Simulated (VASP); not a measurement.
# TaSnO3 (P4/mmm) in VASP: single point with r2SCAN

Aim: the single point of TaSnO3 with r2SCAN.

All numbers are computed with VASP 6.6.1; they aren't measurements. Logs are shortened: lines on timing, memory, paths and dates and some standing lists are left out, and cuts for length are marked.

### 1 The cell of the first run

Symmetry: P4/mmm, No. 123, tetragonal system. The conventional cell has a = 3.880 Å, b = 3.880 Å, c = 4.190 Å, α = 90.00°, β = 90.00°, γ = 90.00°. Within 2.6 Å of Ta (site symmetry 4/mmm) lie 6 O at 1.94 to 2.10 Å. Within 3.6 Å of Sn (site symmetry 4/mmm) lie 12 O at 2.74 to 2.86 Å and 8 Ta at 3.45 Å. Within 2.6 Å of O (site symmetry mmm) lie 2 Ta at 1.94 Å. O (site symmetry 4/mmm) has 2 Ta at 2.10 Å and 4 Sn at 2.74 Å and 8 O at 2.86 Å within 2.9 Å.

### 2 Single point, r2SCAN (strain +0.000 along x and y, +0.080 along z)

File POSCAR:

```
TaSnO3
1.0
    3.8800000000      0.0000000000      0.0000000000
    0.0000000000      3.8800000000      0.0000000000
    0.0000000000      0.0000000000      4.1904000000
Ta Sn O
1 1 3
Direct
    0.5000000000      0.5000000000      0.5000000000
    0.0000000000      0.0000000000      0.0000000000
    0.0000000000      0.5000000000      0.5000000000
    0.5000000000      0.0000000000      0.5000000000
    0.5000000000      0.5000000000      0.0000000000
```

File INCAR.step1:

```
PREC = Accurate
ENCUT = 520
ISMEAR = 0
SIGMA = 0.15
LREAL = False
LASPH = True
NELM = 60
NBANDS = 30
GGA = PE
ALGO = Normal
EDIFF = 1E-4
LWAVE = True
LCHARG = False
```

File INCAR.step2:

```
PREC = Accurate
ENCUT = 520
EDIFF = 1E-6
ISMEAR = 0
SIGMA = 0.15
LREAL = False
LASPH = True
NELM = 60
ALGO = Normal
ISIF = 2
LWAVE = False
LCHARG = False
METAGGA = R2SCAN
LMIXTAU = True
NBANDS = 30
ISTART = 1
```

File KPOINTS:

```
regular mesh
0
Gamma
  12 12 12
```

Potentials or basis: VASP PAW PBE potentials, release 64 (Ta_pv, Sn_d, O).

Started as:

```sh
$ cat potpaw_PBE.64/Ta_pv/POTCAR potpaw_PBE.64/Sn_d/POTCAR potpaw_PBE.64/O/POTCAR > POTCAR
$ cp INCAR.step1 INCAR
$ mpirun -np 1 vasp_std > vasp.out
$ cp INCAR.step2 INCAR
$ mpirun -np 1 vasp_std > vasp.out
```

OUTCAR:

```text
PREC = Accurate
   ENCUT = 520
   EDIFF = 1E-6
   ISMEAR = 0
   LREAL = False
   LASPH = True
   NELM = 60
   ISIF = 2
   METAGGA = R2SCAN
   ISTART = 1

 ion  position               nearest neighbor table
   1  0.500  0.500  0.500-   3 1.94   4 1.94   4 1.94   3 1.94   5 2.10   5 2.10   2 3.45   2 3.45
                             2 3.45   2 3.45   2 3.45   2 3.45   2 3.45   2 3.45
   2  0.000  0.000  0.000-   5 2.74   5 2.74   5 2.74   5 2.74   4 2.86   3 2.86   4 2.86   3 2.86
                             4 2.86   3 2.86   4 2.86   3 2.86   1 3.45   1 3.45   1 3.45   1 3.45
   3  0.000  0.500  0.500-   1 1.94   1 1.94   2 2.86   2 2.86   2 2.86   2 2.86
   4  0.500  0.000  0.500-   1 1.94   1 1.94   2 2.86   2 2.86   2 2.86   2 2.86
   5  0.500  0.500  0.000-   1 2.10   1 2.10   2 2.74   2 2.74   2 2.74   2 2.74

  LATTYP: Found a simple tetragonal cell.
 ALAT       =     3.8800000000
 C/A-ratio  =     1.0800000000

  Lattice vectors:

 A1 = (   3.8800000000,   0.0000000000,   0.0000000000)
 A2 = (   0.0000000000,   3.8800000000,   0.0000000000)
 A3 = (   0.0000000000,   0.0000000000,   4.1904000000)

Analysis of symmetry for initial positions (statically):
=====================================================================
 Subroutine PRICEL returns:
 Original cell was already a primitive cell.

 Routine SETGRP: Setting up the symmetry group for a
 simple tetragonal supercell.

 Subroutine GETGRP returns: Found 16 space group operations
 (whereof 16 operations were pure point group operations)
 out of a pool of 16 trial point group operations.

The static configuration has the point symmetry D_4h.

Analysis of symmetry for dynamics (positions and initial velocities):
=====================================================================
 Subroutine PRICEL returns:
 Original cell was already a primitive cell.

 Routine SETGRP: Setting up the symmetry group for a
 simple tetragonal supercell.

 Subroutine GETGRP returns: Found 16 space group operations
 (whereof 16 operations were pure point group operations)
 out of a pool of 16 trial point group operations.

The dynamic configuration has the point symmetry D_4h.

 Subroutine INISYM returns: Found 16 space group operations
 (whereof 16 operations are pure point group operations),
 and found     1 'primitive' translations

[... 100 lines left out ...]
   EDIFF  = 0.1E-05   stopping-criterion for ELM
   LREAL  =      F    real-space projection
   EDIFFG = 0.1E-04   stopping-criterion for IOM
   NSW    =      0    number of steps for IOM
   IBRION =     -1    ionic relax: 0-MD 1-quasi-New 2-CG
   NFREE  =      0    steps in history (QN), initial steepest desc. (CG)
   ISIF   =      2    stress and relaxation
   ISYM   =      2    0-nonsym 1-usesym 2-fastsym
   POTIM  = 0.5000    time-step for ionic-motion
   TEBEG  =    0.0;   TEEND  =   0.0 temperature during run
   PSTRESS=    0.0 pullay stress
   NELECT =      43.0000    total number of electrons
   NUPDOWN=      -1.0000    fix difference up-down
   EMIN   =  10.00;   EMAX   =-10.00  energy-range for DOS
   EFERMI =   0.00;   METHOD = LEGACY
   ISMEAR =     0;   SIGMA  =   0.15  broadening in eV -4-tet -1-fermi 0-gaus
   EFERMI_NEDOS =   21; number of points for ismear=-14 and -15
   IALGO  =     38    algorithm
   IMIX   =      4    mixing-type and parameters
     AMIX     =   0.40;   BMIX     =  1.00
     AMIX_MAG =   1.60;   BMIX_MAG =  1.00
  volume/ion in A,a.u.               =      12.62        85.14
  Fermi-wavevector in a.u.,A,eV,Ry     =   1.440759  2.722640 28.242790  2.075786
  Thomas-Fermi vector in A             =   2.559467
   LORBIT       =      0    0 simple, 1 ext, 2 COOP (PROOUT), +10 PAW based schemes
   METAGGA = R2SCAN    functional components
   LHFCALC =     F    Hartree Fock is set to
   AEXX    =    0.0000 exact exchange contribution
   IVDW    =     0    specifies the selected vdW correction
   LEPSILON=     F    determine dielectric tensor
   LRPA    =     F    only Hartree local field effects (RPA)
 non-spin polarized calculation
 Gauss-broadening in eV      SIGMA  =   0.15
  energy-cutoff  :      520.00
  volume of cell :       63.08
 maximum number of plane-waves:      1732
 NGX is ok and might be reduce to    30
   NGX = 15   NGY = 15   NGZ = 15

 number of electron      42.9999999 magnetization

 Free energy of the ion-electron system (eV)
  ---------------------------------------------------
  ext. energy  EPLUGINS =         0.00000000
  ---------------------------------------------------
  free energy    TOTEN  =      -101.23519917 eV

  energy without entropy =     -101.21125241  energy(sigma->0) =     -101.22322579

 E-fermi :   8.6605     XC(G=0): -12.3435

 val. band max:        8.6514392525   @ k =   0.5000   0.1667   0.2500
 cond. band min:       8.6632672773   @ k =   0.2500   0.1667   0.0000
 fundamental gap:      0.0118280247
 Fermi energy:         8.6605255726

 k-point     1 :       0.0000    0.0000    0.0000
  band No.  band energies     occupation
      1     -29.4542      2.00000
      2     -29.4542      2.00000
      3     -29.3278      2.00000
      4     -15.5507      2.00000
      5     -15.5120      2.00000
      6     -15.4816      2.00000
[... 781 lines left out ...]
     29      17.3299      0.00000
     30      18.2928      0.00000

 [... further k-points ...]

------------------------ aborting loop because EDIFF is reached ----------------------------------------

  FORCE on cell =-STRESS in cart. coord.  units (eV):
  Direction    XX          YY          ZZ          XY          YZ          ZX
  --------------------------------------------------------------------------------------
  -------------------------------------------------------------------------------------
  Total        8.0946962      8.0946962     -0.5572249      0.0000000      0.0000000      0.0000000
  in kB      205.5853682    205.5853682    -14.1521406      0.0000000      0.0000000      0.0000000
  external PRESSURE =     132.3395319 kB  Pullay stress =       0.0000000 kB

 VOLUME and BASIS-vectors are now :
 -----------------------------------------------------------------------------
  energy-cutoff  :      520.00
  volume of cell :       63.08
      direct lattice vectors                 reciprocal lattice vectors
     3.880000000  0.000000000  0.000000000     0.257731959  0.000000000  0.000000000
     0.000000000  3.880000000  0.000000000     0.000000000  0.257731959  0.000000000
     0.000000000  0.000000000  4.190400000     0.000000000  0.000000000  0.238640703

 POSITION                                       TOTAL-FORCE (eV/Angst)
 -----------------------------------------------------------------------------------
      1.94000      1.94000      2.09520         0.000000      0.000000      0.000000
      0.00000      0.00000      0.00000         0.000000      0.000000      0.000000
      0.00000      1.94000      2.09520         0.000000      0.000000      0.000000
      1.94000      0.00000      2.09520         0.000000      0.000000      0.000000
      1.94000      1.94000      0.00000         0.000000      0.000000      0.000000
 -----------------------------------------------------------------------------------
    total drift:                                0.000000      0.000000     -0.000000

  FREE ENERGIE OF THE ION-ELECTRON SYSTEM (eV)
  ---------------------------------------------------
  free  energy   TOTEN  =      -101.2351991705 eV

  energy  without entropy=     -101.2112524127  energy(sigma->0) =     -101.22322579
```

OUTCAR.step1:

```text
PREC = Accurate
   ENCUT = 520
   ISMEAR = 0
   LREAL = False
   LASPH = True
[... 1027 lines left out ...]
      0.00000      0.00000      0.00000         0.000000      0.000000      0.000000
      0.00000      1.94000      2.09520         0.000000      0.000000      0.000000
      1.94000      0.00000      2.09520         0.000000      0.000000      0.000000
      1.94000      1.94000      0.00000         0.000000      0.000000      0.000000
 -----------------------------------------------------------------------------------
    total drift:                                0.000000      0.000000     -0.000000

  FREE ENERGIE OF THE ION-ELECTRON SYSTEM (eV)
  ---------------------------------------------------
  free  energy   TOTEN  =       -39.8637180525 eV

  energy  without entropy=      -39.8397191765  energy(sigma->0) =      -39.85171861
```

OSZICAR.step1:

```text
N       E                     dE             d eps       ncg     rms          rms(c)
DAV:   1     0.474158784146E+03    0.47416E+03   -0.21845E+04 12522   0.191E+03
DAV:   2     0.112040849285E+02   -0.46295E+03   -0.43963E+03 12826   0.551E+02
DAV:   3    -0.447480843608E+02   -0.55952E+02   -0.54632E+02 13692   0.160E+02
DAV:   4    -0.469556272411E+02   -0.22075E+01   -0.21942E+01 13946   0.334E+01
DAV:   5    -0.470083640137E+02   -0.52737E-01   -0.52716E-01 14888   0.541E+00    0.349E+01
DAV:   6    -0.403445524655E+02    0.66638E+01   -0.34999E+01 14738   0.412E+01    0.131E+01
DAV:   7    -0.399456306129E+02    0.39892E+00   -0.35267E+00 12956   0.117E+01    0.112E+01
DAV:   8    -0.398657021971E+02    0.79928E-01   -0.27939E-01 13658   0.437E+00    0.127E+00
DAV:   9    -0.398632723781E+02    0.24298E-02   -0.28977E-02 14468   0.134E+00    0.314E-01
DAV:  10    -0.398634817119E+02   -0.20933E-03   -0.38749E-03 13472   0.429E-01    0.178E-01
DAV:  11    -0.398637460870E+02   -0.26438E-03   -0.81058E-04 15382   0.297E-01    0.398E-02
DAV:  12    -0.398637180525E+02    0.28035E-04   -0.12988E-04  8312   0.988E-02
   1 F= -.39863718E+02 E0= -.39851719E+02  d E =-.239989E-01
```

Run time: 8 min. Hardware: 1 thread of Intel Xeon 6975P-C (Granite Rapids), shared host; peak memory 0.45 GiB.

What came out:

| Quantity | Value |
| --- | --- |
| Free energy | -101.2352 eV |
| Pressure | 13.2 GPa |
| Band gap on the k mesh | zero (an odd number of electrons rules out a gap without spin polarisation) |

Caveat: the cell differs from its parent crystal (strain +0.000 along x and y, +0.080 along z); the stress differs along the axes, from -1 to 21 GPa; the PAW data sets were made with another functional, which shifts forces and pressure a little; spin-orbit coupling is left out, which moves the levels of the heavy elements; an odd number of electrons without spin polarisation forces a metal; a magnetic or distorted state may lie lower.
